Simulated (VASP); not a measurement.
# TcO2 (P4_2/mnm) in VASP: vibrations by perturbation theory with PBEsol

Aim: the vibrations by perturbation theory of TcO2 with PBEsol.

Everything below comes from runs of VASP 6.6.1. Logs are shortened: lines on timing, memory, paths and dates and some standing lists are left out, and cuts for length are marked.

## Step 1: The cell of the first run

The structure is tetragonal, space group P4_2/mnm (No. 136). Conventional cell: a = 4.795 Å, b = 4.795 Å, c = 2.740 Å, α = 90.00°, β = 90.00°, γ = 90.00°. Tc (site symmetry mmm) has 6 O at 1.93 to 2.00 Å within 2.6 Å. Within 2.6 Å of O (site symmetry m2m) lie 3 Tc at 1.93 to 2.00 Å.

## Step 2: Vibrations by perturbation theory, PBEsol

INCAR reads:

```
PREC = Accurate
ENCUT = 520
EDIFF = 1E-8
ISMEAR = -1
SIGMA = 0.15
LREAL = F
LASPH = T
NELM = 60
ALGO = Normal
ISIF = 2
LWAVE = F
LCHARG = F
GGA = PS
NBANDS = 34
IBRION = 8
NSW = 1
KPAR = 4
```

KPOINTS reads:

```
Automatic mesh
0
Gamma
  6 6 12
```

POSCAR reads:

```
TcO2
1.0
    4.7950676100      0.0000000000      0.0000000000
    0.0000000000      4.7950676100      0.0000000000
    0.0000000000      0.0000000000      2.7400821000
Tc O
2 4
Direct
    0.5000000000      0.5000000000      0.0000000000
    0.0000000000      0.0000000000      0.5000000000
    0.7157626700      0.2842373300      0.5000000000
    0.7842373300      0.7842373300      0.0000000000
    0.2842373300      0.7157626700      0.5000000000
    0.2157626700      0.2157626700      0.0000000000
```

Potentials or basis: VASP PAW PBE potentials, release 64 (Tc_pv, O).

Command:

```
> cat potpaw_PBE.64/Tc_pv/POTCAR potpaw_PBE.64/O/POTCAR > POTCAR
> mpirun -np 4 vasp_std > vasp.out
```

OUTCAR:

```text
PREC = Accurate
   ENCUT = 520
   EDIFF = 1E-8
   ISMEAR = -1
   LREAL = F
   LASPH = T
   NELM = 60
   ISIF = 2
   GGA = PS
   IBRION = 8
   NSW = 1

 ion  position               nearest neighbor table
   1  0.500  0.500  0.000-   4 1.93   6 1.93   5 2.00   3 2.00   3 2.00   5 2.00
   2  0.000  0.000  0.500-   3 1.93   5 1.93   4 2.00   6 2.00   4 2.00   6 2.00
   3  0.716  0.284  0.500-   2 1.93   1 2.00   1 2.00
   4  0.784  0.784  0.000-   1 1.93   2 2.00   2 2.00
   5  0.284  0.716  0.500-   2 1.93   1 2.00   1 2.00
   6  0.216  0.216  0.000-   1 1.93   2 2.00   2 2.00

  LATTYP: Found a simple tetragonal cell.
 ALAT       =     4.7950676100
 C/A-ratio  =     0.5714376361

  Lattice vectors:

 A1 = (   4.7950676100,   0.0000000000,   0.0000000000)
 A2 = (   0.0000000000,   4.7950676100,   0.0000000000)
 A3 = (   0.0000000000,   0.0000000000,   2.7400821000)

Analysis of symmetry for initial positions (statically):
=====================================================================
 Subroutine PRICEL returns:
 Original cell was already a primitive cell.

 Routine SETGRP: Setting up the symmetry group for a
[... 1141 lines left out ...]
  x     0.95652     2.65137    -9.13246     0.72504     0.00000     0.00000
  y     2.65137     0.95652    -9.13246     0.64444     0.00000     0.00000
  z     0.00000     0.00000     0.00000     0.00000    -6.65065    -5.60582

 SECOND DERIVATIVES (NOT SYMMETRIZED)
 ------------------------------------
               1X          1Y          1Z          2X          2Y          2Z          3X          3Y          3Z          4X          4Y          4Z          5X          5Y          5Z          6X          6Y          6Z
  1X   -29.786812    3.278365    0.000000   10.745051   -0.004198    0.000000    6.012719   -3.773698    0.000000    3.508161    2.136614    0.000000    6.012719   -3.773698    0.000000    3.508161    2.136614    0.000000
  1Y     3.278365  -29.786812    0.000000   -0.004198   10.745051    0.000000   -3.773698    6.012719    0.000000    2.136614    3.508161    0.000000   -3.773698    6.012719    0.000000    2.136614    3.508161    0.000000
  1Z     0.000000    0.000000  -16.690192    0.000000    0.000000    2.113966    0.000000    0.000000    5.764994    0.000000    0.000000    1.523119    0.000000    0.000000    5.764994    0.000000    0.000000    1.523119
  2X    10.745051    0.004198    0.000000  -29.786812   -3.278365    0.000000    3.508161   -2.136614    0.000000    6.012719    3.773698    0.000000    3.508161   -2.136614    0.000000    6.012719    3.773698    0.000000
  2Y     0.004198   10.745051    0.000000   -3.278365  -29.786812    0.000000   -2.136614    3.508161    0.000000    3.773698    6.012719    0.000000   -2.136614    3.508161    0.000000    3.773698    6.012719    0.000000
  2Z     0.000000    0.000000    2.113966    0.000000    0.000000  -16.690192    0.000000    0.000000    1.523119    0.000000    0.000000    5.764994    0.000000    0.000000    1.523119    0.000000    0.000000    5.764994
  3X     5.992023   -3.782070    0.000000    3.518872   -2.138779    0.000000  -15.444032    8.400290    0.000000    0.322579    0.820241    0.000000    1.769313   -2.484023    0.000000    3.841245   -0.815659    0.000000
  3Y    -3.782070    5.992023    0.000000   -2.138779    3.518872    0.000000    8.400290  -15.444032    0.000000   -0.815659    3.841245    0.000000   -2.484023    1.769313    0.000000    0.820241    0.322579    0.000000
  3Z     0.000000    0.000000    5.772674    0.000000    0.000000    1.530219    0.000000    0.000000  -10.725666    0.000000    0.000000    1.506479    0.000000    0.000000    0.409815    0.000000    0.000000    1.506479
  4X     3.518872    2.138779    0.000000    5.992023    3.782070    0.000000    0.322579   -0.820241    0.000000  -15.444032   -8.400290    0.000000    3.841245    0.815659    0.000000    1.769313    2.484023    0.000000
  4Y     2.138779    3.518872    0.000000    3.782070    5.992023    0.000000    0.815659    3.841245    0.000000   -8.400290  -15.444032    0.000000   -0.820241    0.322579    0.000000    2.484023    1.769313    0.000000
  4Z     0.000000    0.000000    1.530219    0.000000    0.000000    5.772674    0.000000    0.000000    1.506479    0.000000    0.000000  -10.725666    0.000000    0.000000    1.506479    0.000000    0.000000    0.409815
  5X     5.992023   -3.782070    0.000000    3.518872   -2.138779    0.000000    1.769313   -2.484023    0.000000    3.841245   -0.815659    0.000000  -15.444032    8.400290    0.000000    0.322579    0.820241    0.000000
  5Y    -3.782070    5.992023    0.000000   -2.138779    3.518872    0.000000   -2.484023    1.769313    0.000000    0.820241    0.322579    0.000000    8.400290  -15.444032    0.000000   -0.815659    3.841245    0.000000
  5Z     0.000000    0.000000    5.772674    0.000000    0.000000    1.530219    0.000000    0.000000    0.409815    0.000000    0.000000    1.506479    0.000000    0.000000  -10.725666    0.000000    0.000000    1.506479
  6X     3.518872    2.138779    0.000000    5.992023    3.782070    0.000000    3.841245    0.815659    0.000000    1.769313    2.484023    0.000000    0.322579   -0.820241    0.000000  -15.444032   -8.400290    0.000000
  6Y     2.138779    3.518872    0.000000    3.782070    5.992023    0.000000   -0.820241    0.322579    0.000000    2.484023    1.769313    0.000000    0.815659    3.841245    0.000000   -8.400290  -15.444032    0.000000
  6Z     0.000000    0.000000    1.530219    0.000000    0.000000    5.772674    0.000000    0.000000    1.506479    0.000000    0.000000    0.409815    0.000000    0.000000    1.506479    0.000000    0.000000  -10.725666

 Eigenvectors and eigenvalues of the dynamical matrix
 ----------------------------------------------------

   1 f  =   21.399795 THz   134.458880 2PiTHz  713.820337 cm-1    88.502402 meV
             X         Y         Z           dx          dy          dz
      2.397534  2.397534  0.000000     0.000000   -0.000000   -0.000000
      0.000000  0.000000  1.370041    -0.000000   -0.000000    0.000000
      3.432130  1.362937  1.370041    -0.353553    0.353553    0.000000
      3.760471  3.760471  0.000000    -0.353553   -0.353553    0.000000
      1.362937  3.432130  1.370041     0.353553   -0.353553   -0.000000
      1.034597  1.034597  0.000000     0.353553    0.353553   -0.000000
[... 145 lines left out ...]
  18 f/i=    0.005286 THz     0.033210 2PiTHz    0.176307 cm-1     0.021859 meV
             X         Y         Z           dx          dy          dz
      2.397534  2.397534  0.000000    -0.000000   -0.000000    0.614786
      0.000000  0.000000  1.370041    -0.000000   -0.000000    0.614786
      3.432130  1.362937  1.370041    -0.000000   -0.000000    0.247020
      3.760471  3.760471  0.000000    -0.000000   -0.000000    0.247020
      1.362937  3.432130  1.370041    -0.000000   -0.000000    0.247020
      1.034597  1.034597  0.000000    -0.000000   -0.000000    0.247020

--------------------------------------------------------------------------------------------------------

 ELASTIC MODULI CONTR FROM IONIC RELAXATION (kBar)
 Direction    XX          YY          ZZ          XY          YZ          ZX
 --------------------------------------------------------------------------------
 XX        -149.6524     99.1427    127.8527      0.0000     -0.0000     -0.0000
 YY          99.1427   -149.6524    127.8527     -0.0000      0.0000     -0.0000
 ZZ         127.8527    127.8527   -647.2540     -0.0000     -0.0000      0.0000
 XY           0.0000     -0.0000      0.0000     -3.2105     -0.0000      0.0000
 YZ          -0.0000      0.0000     -0.0000     -0.0000   -404.0520      0.0000
 ZX          -0.0000     -0.0000      0.0000      0.0000      0.0000   -287.0690
 --------------------------------------------------------------------------------
```

Wall time 9.3 min (4 MPI ranks of Intel Xeon Platinum 8259CL at 2.50GHz (Skylake/Cascade Lake), shared host); peak memory 0.61 GiB.

What came out:

| Property | Result |
| --- | --- |
| Highest phonon frequency at Γ, LO-TO splitting left out | 714 cm⁻¹ |

Phonon frequencies in cm⁻¹ (negative: imaginary):
| q point | frequencies |
| --- | --- |
| (0.000, 0.000, 0.000) | 0 0 0 141 206 329 329 367 367 405 435 435 442 485 621 621 667 714 |

Caveat: the cell stands under pressure or tension, which shifts response properties.
